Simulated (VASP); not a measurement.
Wanted: the native input for a VASP 6.6.1 run.

- Task: md scan
- Functional: r2SCAN
- Potentials or basis: VASP PAW PBE potentials, release 64 (S, Mg)
- Cutoff: 390 eV
- k mesh: 5 × 5 × 5
- Occupations: gaussian, width 0.03 eV
- Spin: no spin polarisation
- Mode name: optical mode at Gamma along x
- Step ang: 0.02
- Start ang: -0.08
- Mode mass amu: 13.8245
- Ladder: scan
- Ladder role: point
- Ladder axis: ENCUT
- Ladder value: 390
- Further INCAR settings: ALGO = Normal; EDIFF = 1e-07; ISYM = 0; IBRION = 0; POTIM = 1; NSW = 9

The structure of MgS (Niningerite) lies in POSCAR:

```
MgS
1.0
    0.0000000000      2.6016500000      2.6016500000
    2.6016500000      0.0000000000      2.6016500000
    2.6016500000      2.6016500000      0.0000000000
S Mg
1 1
Direct
    0.5066297513      0.4933702487      0.4933702487
   -0.0087451070      0.0087451070      0.0087451070

    0.0086241462   0.0000000000   0.0000000000
   -0.0113758538   0.0000000000   0.0000000000
```

The input as run:

INCAR

```
SYSTEM = MgS
METAGGA  = R2SCAN         ! meta-GGA
LMIXTAU  = .TRUE.       
PREC     = Accurate       ! precision mode
ENCUT    = 390            ! plane-wave cutoff, eV
EDIFF    = 1E-7           ! SCF threshold, eV
ALGO     = Normal         ! electronic algorithm
LREAL    = .FALSE.        ! projectors in reciprocal space
LASPH    = .TRUE.         ! aspherical terms in the spheres
ISMEAR   = 0              ! smearing method
SIGMA    = 0.03           ! smearing width, eV
ISYM     = 0            
LWAVE    = .FALSE.        ! write WAVECAR
LCHARG   = .FALSE.        ! write CHGCAR
IBRION   = 0              ! ionic algorithm
SMASS    = -2           
POTIM    = 1              ! step
NSW      = 9              ! ionic steps
NELMIN   = 4            
KPAR     = 2
```

KPOINTS

```
Automatic mesh
0
Gamma
  5 5 5
  0 0 0
```

Potentials or basis: VASP PAW PBE potentials, release 64 (S, Mg).

Run with:

```bash
$ cat potpaw_PBE.64/S/POTCAR potpaw_PBE.64/Mg/POTCAR > POTCAR
$ mpirun -np 2 vasp_std > vasp.out
```

Run time: 54 s on 2 MPI ranks on Intel(R) Xeon(R) 6975P-C (Granite Rapids), with other jobs on the host, peak memory 0.15 GiB a rank.
